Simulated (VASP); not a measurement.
# LiGa (Fd-3m) in VASP: further runs

The runs below take LiGa through single point, with PBEsol.

Program: VASP 6.6.1. These are calculated values, not measurements. Logs are shortened: lines on timing, memory, paths and dates and some standing lists are left out, and cuts for length are marked.

### Step 1. The cell of the first run

The structure is cubic, space group Fd-3m (No. 227). The conventional cell has a = 6.169 Å, b = 6.169 Å, c = 6.169 Å, α = 90.00°, β = 90.00°, γ = 90.00°. Within 3.5 Å of Li (site symmetry -43m) lie 10 Ga at 2.67 to 3.08 Å and 4 Li at 2.67 Å. Ga (site symmetry -43m) has 10 Li at 2.67 to 3.08 Å and 4 Ga at 2.67 Å within 3.5 Å.

### Step 2. Single point, PBEsol

Contents of INCAR:

```
SYSTEM = LiGa
  PREC = Accurate
  ENCUT = 520
  EDIFF = 1E-6
  ISMEAR = 0
  SIGMA = 0.1
  LREAL = .False.
  LASPH = .True.
  NELM = 80
  ALGO = Normal
  ISIF = 2
  LWAVE = .False.
  LCHARG = .False.
  GGA = PS
  NBANDS = 24
```

Contents of KPOINTS:

```
Automatic mesh
0
Gamma
  6 6 6
  0 0 0
```

Contents of POSCAR:

```
LiGa
1.0
    0.0000000000      3.0845000000      3.0845000000
    3.0845000000      0.0000000000      3.0845000000
    3.0845000000      3.0845000000      0.0000000000
Li Ga
2 2
Direct
    0.0000000000      0.0000000000      0.0000000000
    0.2500000000      0.2500000000      0.2500000000
    0.5000000000      0.5000000000      0.5000000000
    0.7500000000      0.7500000000      0.7500000000
```

Potentials or basis: VASP PAW PBE potentials, release 64 (Li_sv, Ga_d).

The run is started by

```console
> cat potpaw_PBE.64/Li_sv/POTCAR potpaw_PBE.64/Ga_d/POTCAR > POTCAR
> mpirun -np 1 vasp_std > vasp.out
```

OUTCAR:

```text
SYSTEM = LiGa
   PREC = Accurate
   ENCUT = 520
   EDIFF = 1E-6
   ISMEAR = 0
   LREAL = .False.
   LASPH = .True.
   NELM = 80
   ISIF = 2
   GGA = PS

 ion  position               nearest neighbor table
   1  0.000  0.000  0.000-   4 2.67   4 2.67   4 2.67   4 2.67
   2  0.250  0.250  0.250-   3 2.67   3 2.67   3 2.67   3 2.67
   3  0.500  0.500  0.500-   2 2.67   2 2.67   2 2.67   4 2.67   4 2.67   4 2.67   4 2.67   2 2.67

   4  0.750  0.750  0.750-   3 2.67   3 2.67   3 2.67   1 2.67   1 2.67   1 2.67   3 2.67   1 2.67

  LATTYP: Found a face centered cubic cell.
 ALAT       =     6.1690000000

  Lattice vectors:

 A1 = (   0.0000000000,   3.0845000000,   3.0845000000)
 A2 = (   3.0845000000,   0.0000000000,   3.0845000000)
 A3 = (   3.0845000000,   3.0845000000,   0.0000000000)

Analysis of symmetry for initial positions (statically):
=====================================================================
 Subroutine PRICEL returns:
 Original cell was already a primitive cell.

 Routine SETGRP: Setting up the symmetry group for a
 face centered cubic supercell.

 Subroutine GETGRP returns: Found 48 space group operations
 (whereof 24 operations were pure point group operations)
 out of a pool of 48 trial point group operations.

The static configuration has the point symmetry T_d .
 The point group associated with its full space group is O_h .

Analysis of symmetry for dynamics (positions and initial velocities):
=====================================================================
 Subroutine PRICEL returns:
 Original cell was already a primitive cell.

 Routine SETGRP: Setting up the symmetry group for a
 face centered cubic supercell.

 Subroutine GETGRP returns: Found 48 space group operations
 (whereof 24 operations were pure point group operations)
 out of a pool of 48 trial point group operations.

The dynamic configuration has the point symmetry T_d .
 The point group associated with its full space group is O_h .

 Subroutine INISYM returns: Found 48 space group operations
 (whereof 24 operations are pure point group operations),
 and found     1 'primitive' translations

----------------------------------------------------------------------------------------

                                     Primitive cell

  volume of cell :      58.6927

  direct lattice vectors                    reciprocal lattice vectors
     0.000000000  3.084500000  3.084500000    -0.162100827  0.162100827  0.162100827
     3.084500000  0.000000000  3.084500000     0.162100827 -0.162100827  0.162100827
     3.084500000  3.084500000  0.000000000     0.162100827  0.162100827 -0.162100827

  length of vectors
     4.362141733  4.362141733  4.362141733     0.280766868  0.280766868  0.280766868

  position of ions in fractional coordinates (direct lattice)
     0.000000000  0.000000000  0.000000000
     0.250000000  0.250000000  0.250000000
     0.500000000  0.500000000  0.500000000
     0.750000000  0.750000000  0.750000000

  ion indices of the primitive-cell ions
   primitive index   ion index
                 1           1
                 2           2
                 3           3
                 4           4

----------------------------------------------------------------------------------------

 KPOINTS: Automatic mesh

Automatic generation of k-mesh.
 Grid dimensions read from file:
 generate k-points for:    6    6    6

 Generating k-lattice:

  Cartesian coordinates                     Fractional coordinates (reciprocal lattice)
    -0.027016804  0.027016804  0.027016804     0.166666667  0.000000000  0.000000000
     0.027016804 -0.027016804  0.027016804     0.000000000  0.166666667  0.000000000
     0.027016804  0.027016804 -0.027016804     0.000000000  0.000000000  0.166666667

  Length of vectors
     0.046794478  0.046794478  0.046794478

  Shift w.r.t. Gamma in fractional coordinates (k-lattice)
     0.000000000  0.000000000  0.000000000

 Subroutine IBZKPT returns following result:
 ===========================================

 Found     16 irreducible k-points:

 Following reciprocal coordinates:
            Coordinates               Weight
  0.000000  0.000000  0.000000      1.000000
  0.166667  0.000000  0.000000      8.000000
  0.333333  0.000000  0.000000      8.000000
  0.500000  0.000000  0.000000      4.000000
  0.166667  0.166667  0.000000      6.000000
  0.333333  0.166667  0.000000     24.000000
[... 8 lines left out ...]
 -0.333333  0.333333  0.166667     24.000000
 -0.333333  0.500000  0.166667     12.000000
   k-points           NKPTS =     16   k-points in BZ     NKDIM =     16   number of bands    NBANDS=     24
   number of dos      NEDOS =    301   number of ions     NIONS =      4
   total plane-waves  NPLWV =  32768
   dimension x,y,z NGX =    32 NGY =   32 NGZ =   32
   dimension x,y,z NGXF=    64 NGYF=   64 NGZF=   64
   ions per type =               2   2
   NGX,Y,Z   is equivalent  to a cutoff of  12.20, 12.20, 12.20 a.u.
   NGXF,Y,Z  is equivalent  to a cutoff of  24.39, 24.39, 24.39 a.u.
 SYSTEM =  LiGa
   PREC   = accura    normal or accurate (medium, high low for compatibility)
   ISTART =      0    job   : 0-new  1-cont  2-samecut
   ICHARG =      2    charge: 1-file 2-atom 10-const
   ISPIN  =      1    spin polarized calculation?
   LNONCOLLINEAR =      F non collinear calculations
   LSORBIT =      F    spin-orbit coupling
   LASPH  =      T    aspherical Exc in radial PAW
   ENCUT  =  520.0 eV  38.22 Ry    6.18 a.u.   8.11  8.11  8.11*2*pi/ulx,y,z
   NELM   =     80;   NELMIN=  2; NELMDL= -5     # of ELM steps
   EDIFF  = 0.1E-05   stopping-criterion for ELM
   LREAL  =      F    real-space projection
   EDIFFG = 0.1E-04   stopping-criterion for IOM
   NSW    =      0    number of steps for IOM
   IBRION =     -1    ionic relax: 0-MD 1-quasi-New 2-CG
   NFREE  =      0    steps in history (QN), initial steepest desc. (CG)
   ISIF   =      2    stress and relaxation
   ISYM   =      2    0-nonsym 1-usesym 2-fastsym
   POTIM  = 0.5000    time-step for ionic-motion
   TEBEG  =    0.0;   TEEND  =   0.0 temperature during run
   PSTRESS=    0.0 pullay stress
   NELECT =      32.0000    total number of electrons
   NUPDOWN=      -1.0000    fix difference up-down
   EMIN   =  10.00;   EMAX   =-10.00  energy-range for DOS
   EFERMI =   0.00;   METHOD = LEGACY
   ISMEAR =     0;   SIGMA  =   0.10  broadening in eV -4-tet -1-fermi 0-gaus
   EFERMI_NEDOS =   21; number of points for ismear=-14 and -15
   IALGO  =     38    algorithm
   IMIX   =      4    mixing-type and parameters
     AMIX     =   0.40;   BMIX     =  1.00
     AMIX_MAG =   1.60;   BMIX_MAG =  1.00
  volume/ion in A,a.u.               =      14.67        99.02
  Fermi-wavevector in a.u.,A,eV,Ry     =   1.337406  2.527332 24.336139  1.788656
  Thomas-Fermi vector in A             =   2.465957
   LORBIT       =      0    0 simple, 1 ext, 2 COOP (PROOUT), +10 PAW based schemes
   GGA     = PS    functional components
   LHFCALC =     F    Hartree Fock is set to
   AEXX    =    0.0000 exact exchange contribution
   IVDW    =     0    specifies the selected vdW correction
   LEPSILON=     F    determine dielectric tensor
   LRPA    =     F    only Hartree local field effects (RPA)
 non-spin polarized calculation
 Gauss-broadening in eV      SIGMA  =   0.10
  energy-cutoff  :      520.00
  volume of cell :       58.69
 maximum number of plane-waves:      1596
   NGX = 17   NGY = 17   NGZ = 17

 number of electron      31.9999979 magnetization

 Free energy of the ion-electron system (eV)
  ---------------------------------------------------
  ext. energy  EPLUGINS =         0.00000000
  ---------------------------------------------------
  free energy    TOTEN  =       -11.94683472 eV

  energy without entropy =      -11.94422109  energy(sigma->0) =      -11.94552791

 E-fermi :   5.3807     XC(G=0): -10.2465

 val. band max:        5.2010980244   @ k =  -0.1667   0.1667   0.0000
 cond. band min:       5.3945976498   @ k =   0.5000   0.0000   0.0000
 fundamental gap:      0.1934996254
 Fermi energy:         5.3806850467

 k-point     1 :       0.0000    0.0000    0.0000
  band No.  band energies     occupation
      1     -41.2724      2.00000
      2     -41.2161      2.00000
      3     -10.1253      2.00000
      4     -10.1253      2.00000
      5     -10.1253      2.00000
      6     -10.1020      2.00000
[... 16 lines left out ...]
     23       9.6514      0.00000
     24      10.7749      0.00000

 k-point     2 :       0.1667    0.0000    0.0000
  band No.  band energies     occupation
      1     -41.2694      2.00000
      2     -41.2188      2.00000
      3     -10.1423      2.00000
      4     -10.1423      2.00000
      5     -10.1213      2.00000
      6     -10.0778      2.00000
[... 16 lines left out ...]
     23      10.0092      0.00000
     24      11.8161      0.00000

 k-point     3 :       0.3333    0.0000    0.0000
  band No.  band energies     occupation
      1     -41.2626      2.00000
      2     -41.2256      2.00000
      3     -10.1498      2.00000
      4     -10.1498      2.00000
      5     -10.1147      2.00000
      6     -10.0612      2.00000
[... 16 lines left out ...]
     23      11.8117      0.00000
     24      15.3102      0.00000
[... 298 lines left out ...]
 k-point    15 :      -0.3333    0.3333    0.1667
  band No.  band energies     occupation
      1     -41.2508      2.00000
      2     -41.2369      2.00000
      3     -10.1783      2.00000
      4     -10.1681      2.00000
      5     -10.0732      2.00000
      6     -10.0179      2.00000
[... 16 lines left out ...]
     23      14.1314      0.00000
     24      14.3307      0.00000

 k-point    16 :      -0.3333    0.5000    0.1667
  band No.  band energies     occupation
      1     -41.2439      2.00000
      2     -41.2439      2.00000
      3     -10.1730      2.00000
      4     -10.1730      2.00000
      5     -10.0548      2.00000
      6     -10.0548      2.00000
[... 16 lines left out ...]
     23      14.6101      0.00000
     24      14.6101      0.00000

------------------------ aborting loop because EDIFF is reached ----------------------------------------

  FORCE on cell =-STRESS in cart. coord.  units (eV):
  Direction    XX          YY          ZZ          XY          YZ          ZX
  --------------------------------------------------------------------------------------
  -------------------------------------------------------------------------------------
  Total       -0.2842317     -0.2842317     -0.2842317      0.0000000      0.0000000      0.0000000
  in kB       -7.7588750     -7.7588750     -7.7588750      0.0000000      0.0000000      0.0000000
  external PRESSURE =      -7.7588750 kB  Pullay stress =       0.0000000 kB

 VOLUME and BASIS-vectors are now :
 -----------------------------------------------------------------------------
  energy-cutoff  :      520.00
  volume of cell :       58.69
      direct lattice vectors                 reciprocal lattice vectors
     0.000000000  3.084500000  3.084500000    -0.162100827  0.162100827  0.162100827
     3.084500000  0.000000000  3.084500000     0.162100827 -0.162100827  0.162100827
     3.084500000  3.084500000  0.000000000     0.162100827  0.162100827 -0.162100827

 POSITION                                       TOTAL-FORCE (eV/Angst)
 -----------------------------------------------------------------------------------
      0.00000      0.00000      0.00000         0.000000      0.000000      0.000000
      1.54225      1.54225      1.54225        -0.000000     -0.000000     -0.000000
      3.08450      3.08450      3.08450        -0.000000      0.000000      0.000000
      4.62675      4.62675      4.62675         0.000000     -0.000000     -0.000000
 -----------------------------------------------------------------------------------
    total drift:                                0.000000     -0.000000      0.000000

  FREE ENERGIE OF THE ION-ELECTRON SYSTEM (eV)
  ---------------------------------------------------
  free  energy   TOTEN  =       -11.9468347216 eV

  energy  without entropy=      -11.9442210937  energy(sigma->0) =      -11.94552791
```

It took 16 s on 1 thread of Intel Xeon Platinum 8488C (Sapphire Rapids), shared host; peak memory 0.17 GiB.

Results:

```
Free energy            : -11.9468 eV
Band gap on the k mesh : zero (bands 16 and 17 overlap by 0.53 eV)
```

Levels at points of the mesh, in eV from the Fermi level:
```csv
k point,band 14,band 15,band 16,band 17,band 18,band 19
"(0.00, 0.00, 0.00)",0.54,0.54,0.54,0.69,1.07,1.07
"(0.50, 0.00, 0.00)",-6.30,-0.98,-0.98,0.01,0.95,0.95
"(0.50, 0.50, 0.00)",-7.23,-3.26,-3.26,0.06,0.06,7.58
```

Caveat: the cutoff is under 1.25 times the usual one of these potentials, so pressure, stress and relaxed cells hold a basis-set (Pulay) error; the PAW data sets were made with another functional, which shifts forces and pressure a little.

### Step 3. Single point, PBEsol (12.83 Å³/atom)

This run uses another cell than the first one, of 12.83 Å³/atom.

Contents of INCAR:

```
SYSTEM = LiGa
PREC = Accurate
ENCUT = 520
EDIFF = 1E-6
ISMEAR = 0
SIGMA = 0.1
LREAL = .False.
LASPH = .True.
NELM = 80
ALGO = Fast
ISIF = 2
LWAVE = .False.
LCHARG = .False.
GGA = PS
NBANDS = 24
```

Contents of KPOINTS:

```
regular mesh
0
Gamma
  12 12 12
  0 0 0
```

Contents of POSCAR:

```
LiGa
1.0
    0.0000000000      2.9494692659      2.9494692659
    2.9494692659      0.0000000000      2.9494692659
    2.9494692659      2.9494692659      0.0000000000
Li Ga
2 2
Direct
    0.0000000000      0.0000000000      0.0000000000
    0.2500000000      0.2500000000      0.2500000000
    0.5000000000      0.5000000000      0.5000000000
    0.7500000000      0.7500000000      0.7500000000
```

Potentials or basis: VASP PAW PBE potentials, release 64 (Li_sv, Ga_d).

The run is started by

```console
> cat potpaw_PBE.64/Li_sv/POTCAR potpaw_PBE.64/Ga_d/POTCAR > POTCAR
> mpirun -np 1 vasp_std > vasp.out
```

Run time: 1.8 min. Hardware: 1 thread of Intel Xeon Platinum 8488C (Sapphire Rapids), shared host; peak memory 0.22 GiB.

Results (log left out):

```yaml
Free_energy: -11.8461 eV
Band_gap_on_the_k_mesh: zero (bands 16 and 17 overlap by 0.31 eV)
```

Levels at points of the mesh, in eV from the Fermi level:
```
           k point  band 13  band 14  band 15  band 16  band 17  band 18  band 19  band 20
(0.00, 0.00, 0.00)   -11.55     0.32     0.32     0.32     0.81     0.81     0.81     1.52
(0.50, 0.00, 0.00)    -9.68    -7.05    -1.39    -1.39     0.30     0.63     0.63     5.43
(0.50, 0.50, 0.00)    -7.96    -7.96    -3.98    -3.98     0.02     0.02     8.13     8.13
```

Caveat: the cutoff is under 1.25 times the usual one of these potentials, so pressure, stress and relaxed cells hold a basis-set (Pulay) error; the PAW data sets were made with another functional, which shifts forces and pressure a little.

(Part 1 of 3 ends here.)

The gap in the log of VASP goes by the Fermi energy; the results here count the filled bands.